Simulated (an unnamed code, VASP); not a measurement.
# ZnGeP2: VASP beside the unnamed code, part 2 of 2

Wanted: the spread between two codes on one cell, functional and k mesh. The structure shown comes from an earlier run, which isn't shown and may have moved the atoms alone.

VASP 6.6.1 and the unnamed code.

So far: Set-up; the unnamed code: elastic constants, PBEsol.

## (3) VASP: elastic constants, PBEsol

Level of this step: PBEsol; plane waves and PAW (Zn, Ge_d, P) (VASP).

The same cell, functional, mesh and smearing now go to VASP, with its own data sets.

Lines of VASP's logs that name or quote its potential files are left out.

INCAR

```
SYSTEM = ZnGeP2
PREC = Accurate
ENCUT = 500
EDIFF = 1E-08
NELM = 120
ISMEAR = 0
SIGMA = 0.02
LREAL = .FALSE.
ALGO = Normal
GGA = PS
NBANDS = 44
LORBIT = 11
LWAVE = .FALSE.
LCHARG = .FALSE.
ISIF = 3
IBRION = 6
NFREE = 2
POTIM = 0.015
NSW = 1
LASPH = .TRUE.
GGA_COMPAT = .FALSE.
EFERMI = MIDGAP
KPAR = 2
```

POSCAR

```
ZnGeP2
1.0
   -2.7125980340      2.7125980340      5.3524738614
    2.7125980340     -2.7125980340      5.3524738614
    2.7125980340      2.7125980340     -5.3524738614
Zn Ge P
2 2 4
Direct
    0.0000000000      0.0000000000      0.0000000000
    0.7500000000      0.2500000000      0.5000000000
    0.5000000000      0.5000000000      0.0000000000
    0.2500000000      0.7500000000      0.5000000000
    0.3750000000      0.3768085653      0.5018085653
    0.6231914347      0.1250000000      0.9981914347
    0.8750000000      0.8731914347      0.4981914347
    0.1268085653      0.6250000000      0.0018085653
```

KPOINTS

```
Automatic mesh
0
Gamma
4 4 4
0 0 0
```

Potentials, in the order of the species: Zn, Ge_d and P (PBE family, release 64).

On the command line:

```sh
$ mpirun -np 2 vasp_std
```

Numbers of over 12 decimals in the logs are rounded to 6 here.

The program printed:

```text
[banner, memory and clock lines left out]
running    2 mpi-ranks, on    1 nodes
 distrk:  each k-point on    1 cores,    2 groups
 distr:  one band on    1 cores,    1 groups

 POSCAR found type information on POSCAR ZnGeP
 POSCAR found :  3 types and       8 ions
|                                                                             |
|               ----> ADVICE to this user running VASP <----                  |
|                                                                             |
|     You enforced a specific xc type in the INCAR file but a different       |
|     [... a line on the potential file left out ...]
|     I HOPE YOU KNOW WHAT YOU ARE DOING!                                     |
|                                                                             |

 LDA part: xc-table for (Slater+PW92), standard interpolation
 POSCAR, INCAR and KPOINTS ok, starting setup
 FFT: planning ... GRIDC
 FFT: planning ... GRID_SOFT
 FFT: planning ... GRID
 WAVECAR not read
 entering main loop
       N       E                     dE             d eps       ncg     rms          rms(c)
DAV:   1     0.670272120757E+03    0.67027E+03   -0.32439E+04  1376   0.296E+03
DAV:   2     0.841840260241E+02   -0.58609E+03   -0.56829E+03  1144   0.794E+02
DAV:   3    -0.316670503175E+02   -0.11585E+03   -0.11404E+03  1256   0.204E+02
DAV:   4    -0.388556439161E+02   -0.71886E+01   -0.71547E+01  1400   0.571E+01
DAV:   5    -0.390331999684E+02   -0.17756E+00   -0.17733E+00  1388   0.958E+00    0.106E+01
DAV:   6    -0.378226598481E+02    0.12105E+01   -0.37214E+00  1540   0.395E+01    0.731E+00
DAV:   7    -0.377697974806E+02    0.52862E-01   -0.23749E+00  1380   0.908E+00    0.329E+00
DAV:   8    -0.377505762813E+02    0.19221E-01   -0.92612E-02  1368   0.203E+00    0.129E+00
DAV:   9    -0.377463256588E+02    0.42506E-02   -0.24539E-02  1492   0.154E+00    0.177E-01
DAV:  10    -0.377463212570E+02    0.44018E-05   -0.30451E-03  1432   0.672E-01    0.935E-02
DAV:  11    -0.377464432666E+02   -0.12201E-03   -0.56446E-04  1380   0.190E-01    0.578E-02
DAV:  12    -0.377464682841E+02   -0.25018E-04   -0.59198E-05  1304   0.928E-02    0.145E-02
DAV:  13    -0.377464736937E+02   -0.54095E-05   -0.13097E-05  1376   0.189E-02    0.466E-03
DAV:  14    -0.377464740069E+02   -0.31327E-06   -0.68234E-07  1528   0.650E-03    0.213E-03
DAV:  15    -0.377464740876E+02   -0.80685E-07   -0.22255E-07  1180   0.231E-03    0.441E-04
DAV:  16    -0.377464740420E+02    0.45648E-07   -0.10365E-08   776   0.972E-04    0.196E-04
DAV:  17    -0.377464740166E+02    0.25342E-07   -0.58101E-09   744   0.112E-03    0.809E-05
DAV:  18    -0.377464740212E+02   -0.45438E-08   -0.13978E-09   668   0.381E-04
   1 F= -.37746474E+02 E0= -.37746474E+02  d E =0.000000E+00
[... from here on, the cycles between the ionic steps are left out ...]
   2 F= -.37732046E+02 E0= -.37732046E+02  d E =0.000000E+00
  20 F= -.37745033E+02 E0= -.37745033E+02  d E =0.000000E+00
  21 F= -.37745033E+02 E0= -.37745033E+02  d E =0.000000E+00
  22 F= -.37745570E+02 E0= -.37745570E+02  d E =0.000000E+00
  23 F= -.37744718E+02 E0= -.37744718E+02  d E =0.000000E+00
  24 F= -.37745157E+02 E0= -.37745157E+02  d E =0.000000E+00
  25 F= -.37745157E+02 E0= -.37745157E+02  d E =0.000000E+00
  26 F= -.37745159E+02 E0= -.37745159E+02  d E =0.000000E+00
 Finite differences progress:
  Degree of freedom:  13/ 13
  Displacement:        1/  2
  Total:              25/ 26
 bond charge predicted
       N       E                     dE             d eps       ncg     rms          rms(c)
DAV:   1    -0.377434044577E+02    0.17541E-02   -0.29579E-01  3700   0.189E+00    0.224E-01
DAV:   2    -0.377452560748E+02   -0.18516E-02   -0.20834E-02  3808   0.757E-01    0.102E-01
DAV:   3    -0.377451717215E+02    0.84353E-04   -0.50962E-04  4652   0.261E-01    0.596E-02
DAV:   4    -0.377451572713E+02    0.14450E-04   -0.16654E-04  4004   0.816E-02    0.173E-02
DAV:   5    -0.377451584906E+02   -0.12193E-05   -0.26752E-05  3948   0.102E-01    0.114E-02
DAV:   6    -0.377451586838E+02   -0.19328E-06   -0.29254E-06  3904   0.283E-02    0.576E-03
DAV:   7    -0.377451585869E+02    0.96903E-07   -0.77971E-07  3652   0.102E-02    0.241E-03
DAV:   8    -0.377451585874E+02   -0.46748E-09   -0.29974E-07  3980   0.765E-03    0.491E-04
DAV:   9    -0.377451585882E+02   -0.76034E-09   -0.65437E-08  3356   0.345E-03
  27 F= -.37745159E+02 E0= -.37745159E+02  d E =0.000000E+00
 Finite differences progress:
  Degree of freedom:  13/ 13
  Displacement:        2/  2
  Total:              26/ 26
```

OUTCAR, selected parts (step 3):

```text
ion  position               nearest neighbor table
   1  0.000  0.000  0.000-   5 2.34   6 2.34   7 2.34   8 2.34
   2  0.750  0.250  0.500-   8 2.34   7 2.34   6 2.34   5 2.34
   3  0.500  0.500  0.000-   5 2.33   6 2.33   7 2.33   8 2.33
   4  0.250  0.750  0.500-   5 2.33   6 2.33   7 2.33   8 2.33
   5  0.375  0.377  0.502-   3 2.33   4 2.33   1 2.34   2 2.34
   6  0.623  0.125  0.998-   3 2.33   4 2.33   2 2.34   1 2.34
   7  0.875  0.873  0.498-   3 2.33   4 2.33   1 2.34   2 2.34
   8  0.127  0.625  0.002-   3 2.33   4 2.33   2 2.34   1 2.34

  LATTYP: Found a body centered tetragonal cell.
 ALAT       =     5.4251960680
 C/A-ratio  =     1.9731909388

 Subroutine GETGRP returns: Found  8 space group operations
 (whereof  4 operations were pure point group operations)

The static configuration has the point symmetry S_4 .
 The point group associated with its full space group is D_2d.

 Found     13 irreducible k-points:

   k-points           NKPTS =     13   k-points in BZ     NKDIM =     13   number of bands    NBANDS=     44

   dimension x,y,z NGX =    48 NGY =   48 NGZ =   48
   dimension x,y,z NGXF=    96 NGYF=   96 NGZF=   96

   ENCUT  =  500.0 eV  36.75 Ry    6.06 a.u.  12.01 12.01 12.01*2*pi/ulx,y,z

   NELECT =      72.0000    total number of electrons

 k-points in reciprocal lattice and weights: Automatic mesh
   0.00000000  0.00000000  0.00000000       0.016
   0.25000000  0.00000000 -0.00000000       0.125
   0.50000000  0.00000000 -0.00000000       0.062
   0.25000000  0.25000000 -0.00000000       0.125
   0.50000000  0.25000000 -0.00000000       0.250
  -0.25000000  0.25000000  0.00000000       0.062
   0.50000000  0.50000000 -0.00000000       0.031
   0.25000000  0.25000000  0.25000000       0.031
  -0.25000000  0.25000000  0.25000000       0.062
   0.50000000  0.50000000  0.25000000       0.062
  -0.25000000  0.50000000  0.25000000       0.125
  -0.25000000 -0.25000000  0.25000000       0.031
   0.50000000  0.50000000  0.50000000       0.016

 average (electrostatic) potential at core
       1 -34.5868       2 -34.5729       3 -74.7991       4 -74.7956       5 -83.8866
       6 -83.8864       7 -83.8867       8 -83.8868

 E-fermi :   4.9703

 k-point     1 :       0.0000    0.0000    0.0000
  band No.  band energies     occupation
    ...
     32       1.7334      2.00000
     33       1.7405      2.00000
     34       4.3283      2.00000
     35       4.3500      2.00000
     36       4.4146      2.00000
     37       5.6580      0.00000
     38       5.8159      0.00000
     39       5.9161      0.00000
     40       7.5072      0.00000
     41       7.5259      0.00000
    ...

 k-point     2 :       0.2500    0.0000   -0.0000
  band No.  band energies     occupation
    ...
     32       1.7960      2.00000
     33       1.9485      2.00000
     34       2.5532      2.00000
     35       3.4812      2.00000
     36       4.0042      2.00000
     37       6.4766      0.00000
     38       6.7288      0.00000
     39       6.8160      0.00000
     40       7.2802      0.00000
     41       7.3930      0.00000
    ...

 k-point     3 :       0.5000    0.0000   -0.0000
  band No.  band energies     occupation
    ...
     32       1.6384      2.00000
     33       1.8534      2.00000
     34       2.4592      2.00000
     35       2.7139      2.00000
     36       3.3947      2.00000
     37       6.7977      0.00000
     38       6.8904      0.00000
     39       7.1491      0.00000
     40       8.3004      0.00000
     41       8.3941      0.00000
    ...

  Total        0.0320412      0.0319234      0.0299271      0.1150948     -0.0004045     -0.0201722
[...]
1 f  =   11.565802 THz    72.670074 2PiTHz  385.793613 cm-1    47.832290 meV
             X         Y         Z           dx          dy          dz
      0.000000  0.000000  0.000000     0.000000   -0.000000    0.062205
     -0.000000  2.712598  2.676237    -0.000000    0.000000    0.062205
      0.000000  0.000000  5.352474    -0.000000   -0.000000   -0.295234
      2.712598 -0.000000  2.676237    -0.000000   -0.000000   -0.295234
      1.366111  1.356299  1.338118    -0.000000   -0.414362    0.181074
      1.356299  4.059085 -1.338118     0.414362   -0.000000    0.181074
      1.346487  1.356299  6.690592     0.000000    0.414362    0.181074
      1.356299 -1.346487  4.014355    -0.414362    0.000000    0.181074

   2 f  =   11.338910 THz    71.244475 2PiTHz  378.225335 cm-1    46.893944 meV
             X         Y         Z           dx          dy          dz
      0.000000  0.000000  0.000000    -0.000000   -0.000000    0.149227
     -0.000000  2.712598  2.676237    -0.000000    0.000000   -0.149227
      0.000000  0.000000  5.352474    -0.000000   -0.000000   -0.231257
      2.712598 -0.000000  2.676237     0.000000   -0.000000    0.231257
      1.366111  1.356299  1.338118    -0.460571    0.000000   -0.000000
      1.356299  4.059085 -1.338118    -0.000000   -0.460571   -0.000000
      1.346487  1.356299  6.690592     0.460571    0.000000    0.000000
      1.356299 -1.346487  4.014355     0.000000    0.460571   -0.000000

   3 f  =   11.072485 THz    69.570474 2PiTHz  369.338337 cm-1    45.792097 meV
             X         Y         Z           dx          dy          dz
      0.000000  0.000000  0.000000     0.006066   -0.044228   -0.000000
     -0.000000  2.712598  2.676237    -0.005201   -0.044338    0.000000
      0.000000  0.000000  5.352474    -0.197280   -0.305964    0.000000
      2.712598 -0.000000  2.676237     0.203219   -0.302052   -0.000000
      1.366111  1.356299  1.338118    -0.000886    0.439621   -0.404888
      1.356299  4.059085 -1.338118    -0.004294    0.090761   -0.003955
      1.346487  1.356299  6.690592    -0.000886    0.439621    0.404888
      1.356299 -1.346487  4.014355    -0.004294    0.090761    0.003955

   4 f  =   11.072485 THz    69.570474 2PiTHz  369.338337 cm-1    45.792097 meV
             X         Y         Z           dx          dy          dz
      0.000000  0.000000  0.000000    -0.044228   -0.006066    0.000000
     -0.000000  2.712598  2.676237    -0.044338    0.005201    0.000000
      0.000000  0.000000  5.352474    -0.305964    0.197280    0.000000
      2.712598 -0.000000  2.676237    -0.302052   -0.203219   -0.000000
      1.366111  1.356299  1.338118     0.090761    0.004294   -0.003955
      1.356299  4.059085 -1.338118     0.439621    0.000886    0.404888
      1.346487  1.356299  6.690592     0.090761    0.004294    0.003955
      1.356299 -1.346487  4.014355     0.439621    0.000886   -0.404888

   5 f  =   10.767885 THz    67.656619 2PiTHz  359.177993 cm-1    44.532375 meV
             X         Y         Z           dx          dy          dz
      0.000000  0.000000  0.000000     0.112788   -0.108047    0.000000
     -0.000000  2.712598  2.676237    -0.086586   -0.129993   -0.000000
      0.000000  0.000000  5.352474     0.269304   -0.198544   -0.000000
      2.712598 -0.000000  2.676237    -0.219670   -0.252368    0.000000
      1.366111  1.356299  1.338118    -0.064173   -0.064234    0.123710
      1.356299  4.059085 -1.338118     0.007071    0.582989    0.013617
      1.346487  1.356299  6.690592    -0.064173   -0.064234   -0.123710
      1.356299 -1.346487  4.014355     0.007071    0.582989   -0.013617

   6 f  =   10.767885 THz    67.656619 2PiTHz  359.177993 cm-1    44.532375 meV
             X         Y         Z           dx          dy          dz
      0.000000  0.000000  0.000000     0.108047    0.112788    0.000000
     -0.000000  2.712598  2.676237     0.129993   -0.086586   -0.000000
      0.000000  0.000000  5.352474     0.198544    0.269304   -0.000000
      2.712598 -0.000000  2.676237     0.252368   -0.219670    0.000000
      1.366111  1.356299  1.338118    -0.582989    0.007071   -0.013617
      1.356299  4.059085 -1.338118     0.064234   -0.064173    0.123710
      1.346487  1.356299  6.690592    -0.582989    0.007071    0.013617
      1.356299 -1.346487  4.014355     0.064234   -0.064173   -0.123710

   7 f  =   10.622057 THz    66.740352 2PiTHz  354.313679 cm-1    43.929278 meV
             X         Y         Z           dx          dy          dz
      0.000000  0.000000  0.000000     0.000000    0.000000    0.000000
     -0.000000  2.712598  2.676237     0.000000   -0.000000    0.000000
      0.000000  0.000000  5.352474     0.000000    0.000000    0.000000
      2.712598 -0.000000  2.676237     0.000000   -0.000000    0.000000
      1.366111  1.356299  1.338118    -0.000000    0.128768   -0.483134
      1.356299  4.059085 -1.338118     0.128768   -0.000000    0.483134
      1.346487  1.356299  6.690592    -0.000000   -0.128768   -0.483134
      1.356299 -1.346487  4.014355    -0.128768   -0.000000    0.483134

   8 f  =   10.216842 THz    64.194310 2PiTHz  340.797155 cm-1    42.253443 meV
             X         Y         Z           dx          dy          dz
      0.000000  0.000000  0.000000     0.000000   -0.000000    0.308860
     -0.000000  2.712598  2.676237     0.000000    0.000000    0.308860
      0.000000  0.000000  5.352474     0.000000    0.000000    0.194399
      2.712598 -0.000000  2.676237     0.000000    0.000000    0.194399
      1.366111  1.356299  1.338118     0.000000   -0.209337   -0.373611
      1.356299  4.059085 -1.338118     0.209337   -0.000000   -0.373611
      1.346487  1.356299  6.690592    -0.000000    0.209337   -0.373611
      1.356299 -1.346487  4.014355    -0.209337    0.000000   -0.373611

   9 f  =    9.916069 THz    62.304496 2PiTHz  330.764444 cm-1    41.009546 meV
             X         Y         Z           dx          dy          dz
      0.000000  0.000000  0.000000     0.124243    0.299138    0.000000
     -0.000000  2.712598  2.676237    -0.298686    0.125326    0.000000
      0.000000  0.000000  5.352474     0.010077    0.016275    0.000000
      2.712598 -0.000000  2.676237    -0.018609    0.004486    0.000000
      1.366111  1.356299  1.338118    -0.022897   -0.380422   -0.435724
      1.356299  4.059085 -1.338118     0.156342    0.055714   -0.179070
      1.346487  1.356299  6.690592    -0.022897   -0.380422    0.435724
      1.356299 -1.346487  4.014355     0.156342    0.055714    0.179070

  10 f  =    9.916069 THz    62.304496 2PiTHz  330.764444 cm-1    41.009546 meV
             X         Y         Z           dx          dy          dz
      0.000000  0.000000  0.000000     0.299138   -0.124243   -0.000000
     -0.000000  2.712598  2.676237     0.125326    0.298686   -0.000000
      0.000000  0.000000  5.352474     0.016275   -0.010077   -0.000000
      2.712598 -0.000000  2.676237     0.004486    0.018609   -0.000000
      1.366111  1.356299  1.338118     0.055714   -0.156342   -0.179070
      1.356299  4.059085 -1.338118    -0.380422    0.022897    0.435724
      1.346487  1.356299  6.690592     0.055714   -0.156342    0.179070
      1.356299 -1.346487  4.014355    -0.380422    0.022897   -0.435724

  11 f  =    9.613742 THz    60.404924 2PiTHz  320.679922 cm-1    39.759225 meV
             X         Y         Z           dx          dy          dz
      0.000000  0.000000  0.000000     0.000000    0.000000    0.000000
     -0.000000  2.712598  2.676237    -0.000000    0.000000    0.000000
      0.000000  0.000000  5.352474     0.000000    0.000000    0.000000
      2.712598 -0.000000  2.676237     0.000000    0.000000    0.000000
    [... 145 further lines ...]
      1.346487  1.356299  6.690592     0.000000    0.000377    0.278124
      1.356299 -1.346487  4.014355    -0.000377   -0.000000    0.278124

 ELASTIC MODULI CONTR FROM IONIC RELAXATION (kBar)
 Direction    XX          YY          ZZ          XY          YZ          ZX
 --------------------------------------------------------------------------------
 XX         -42.9841      3.2907      0.7213      0.0000      0.0000     -0.0000
 YY           3.2907    -42.9841      0.7213     -0.0000      0.0000      0.0000
 ZZ           0.7213      0.7213     -0.0262     -0.0000     -0.0000      0.0000
 XY           0.0000      0.0000     -0.0000   -256.3020     -0.0000      0.0000
 YZ          -0.0000      0.0000     -0.0000     -0.0000   -256.5176     -0.0000
 ZX          -0.0000      0.0000      0.0000      0.0000     -0.0000   -256.5174
 --------------------------------------------------------------------------------

 TOTAL ELASTIC MODULI (kBar)
 Direction    XX          YY          ZZ          XY          YZ          ZX
 --------------------------------------------------------------------------------
 XX        1313.5763    595.8839    604.7502      0.0000      0.0000     -0.0000
 YY         595.8839   1313.5763    604.7502     -0.0000      0.0000      0.0000
 ZZ         604.7502    604.7502   1311.6901     -0.0000     -0.0000      0.0000
 XY           0.0000      0.0000     -0.0000    659.5419     -0.0000      0.0000
 YZ          -0.0000      0.0000     -0.0000     -0.0000    662.7482     -0.0000
 ZX          -0.0000      0.0000      0.0000      0.0000     -0.0000    662.7484
 --------------------------------------------------------------------------------

 total charge
# of ion       s       p       d       tot
------------------------------------------
    1        0.590   0.584   9.746  10.921
    2        0.590   0.584   9.746  10.921
    3        1.100   1.238  10.087  12.425
    4        1.100   1.238  10.087  12.425
    5        1.029   1.483   0.000   2.511
    6        1.029   1.483   0.000   2.511
    7        1.029   1.483   0.000   2.511
    8        1.029   1.483   0.000   2.511
--------------------------------------------------
tot          7.495   9.575  39.666  56.736

[... 3 further parts left out ...]
```

The last energy, forces, stress and levels in OUTCAR belong to the last displaced cell, not to the cell of POSCAR.

Levels, forces or a CONTCAR printed for this step are those of its last displaced cell, not of the structure at rest.

## (4) Side by side

Known differences besides the potentials themselves: the cutoff is 420 eV in the unnamed code and 500 eV in VASP; the unnamed code makes its cores anew for this functional, VASP keeps those of its PBE data sets; VASP takes each elastic constant from one size of strain, the unnamed code from those that its log lists. Total energies have different zeros and are not compared.

Compared:

```csv
quantity,unnamed code,VASP,difference
C11 (GPa),130.9,131.4,-0.31 %
C22 (GPa),130.9,131.4,-0.31 %
C33 (GPa),130.5,131.2,-0.51 %
C12 (GPa),59.4,59.6,-0.40 %
C13 (GPa),60.2,60.5,-0.46 %
C23 (GPa),60.2,60.5,-0.46 %
C44 (GPa),66.0,66.3,-0.40 %
C55 (GPa),66.0,66.3,-0.40 %
C66 (GPa),65.6,66.0,-0.46 %
```

## (5) Summary of results

```
difference in C33 (elastic constants, PBEsol) : -0.51 %
```

What this shows: The difference in C33 is -0.51 % (elastic constants, PBEsol), within the 5 % picked in this series as the mark of a large difference. How closely two codes agree says nothing of how well the functional describes the real material.

[Lines on the potential files, build, host, timing and source positions are cut from VASP's logs without a mark.]

[Logs are printed without paths, hosts, clocks, repeated set-up lines and the standing remarks that a program may print on its own settings, such as how far it seeks lower states.]

[Hosts, paths, dates, database ids (printed as entryN), source tags and the programs' standing remarks are cut or masked in the printed files.]

[VASP runs that did not converge can be left out without a line of their own.]
